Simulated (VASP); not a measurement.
## VASP 6.6.1 run: TlF

INCAR

```
GGA = PE
LASPH = .TRUE.
ISPIN = 2
NBANDS = 17
LWAVE = .FALSE.
NSW = 0
SIGMA = 0.02
MAGMOM = 1 1
NELM = 94
LCHARG = .FALSE.
ISIF = 2
IBRION = -1
LREAL = .FALSE.
EDIFF = 0.0001
ENCUT = 520
PREC = Normal
ISMEAR = -1
```

KPOINTS

```
KPOINTS created by Atomic Simulation Environment
0
Gamma
8 8 8
0 0 0
```

POSCAR

```
Tl F
 1.0000000000000000
     0.0000000000000000    2.7563566042000001    2.7563566042000001
     2.8911424422000001    0.0000000000000000    2.7563566042000001
     2.8911424422000001    2.7563566042000001    0.0000000000000000
 Tl  F
   1   1
Cartesian
  0.0000000000000000  0.0000000000000000  0.0000000000000000
  2.8911424422000001  2.7563566042000001  2.7563566042000001
```

The recommended PBE PAW datasets give the neutral cell 20 valence electrons.

Command

```
mpirun -np 1 vasp_std
```

Predict the outcome of this run.

It converged. Results: pressure 1.6 GPa; magnetic moment of the cell 0.00 μB.

OSZICAR

```
N       E                     dE             d eps       ncg     rms          rms(c)
DAV:   1     0.100639792591E+03    0.10064E+03   -0.11005E+04  4236   0.109E+03
DAV:   2    -0.525542267379E+01   -0.10590E+03   -0.10275E+03  4524   0.259E+02
DAV:   3    -0.822528332607E+01   -0.29699E+01   -0.29635E+01  5001   0.403E+01
DAV:   4    -0.823885105977E+01   -0.13568E-01   -0.13567E-01  4957   0.298E+00
DAV:   5    -0.823896654535E+01   -0.11549E-03   -0.11548E-03  5093   0.278E-01    0.102E+01
DAV:   6    -0.744844057438E+01    0.79053E+00   -0.49657E+00  4153   0.182E+01    0.393E+00
DAV:   7    -0.746036723192E+01   -0.11927E-01   -0.38987E-01  4196   0.370E+00    0.165E+00
DAV:   8    -0.743999307365E+01    0.20374E-01   -0.49160E-02  4245   0.183E+00    0.723E-01
DAV:   9    -0.743872640376E+01    0.12667E-02   -0.84220E-03  4472   0.668E-01    0.176E-01
DAV:  10    -0.743881350450E+01   -0.87101E-04   -0.13216E-03  4686   0.212E-01    0.854E-02
DAV:  11    -0.743913889240E+01   -0.32539E-03   -0.26321E-04  4193   0.123E-01    0.455E-02
DAV:  12    -0.743913793073E+01    0.96168E-06   -0.55366E-05  3863   0.556E-02
   1 F= -.74391379E+01 E0= -.74391379E+01  d E =-.102708E-12  mag=     0.0001
```

Standard output (part)

```
POSCAR found type information on POSCAR TlF
 POSCAR found :  2 types and       2 ions
 LDA part: xc-table for (Slater+PW92), standard interpolation
 POSCAR, INCAR and KPOINTS ok, starting setup
 WAVECAR not read
 entering main loop
```

On sound settings PBE gives a gap of 2.09 eV on its mesh and a pressure of 1.6 GPa for the intended cell.

Run time: the VASP run behind this (2 atoms in its input) took 23 s of wall time on one MPI rank of Intel Xeon Platinum 8488C. The host was shared with other jobs, which can slow a run.
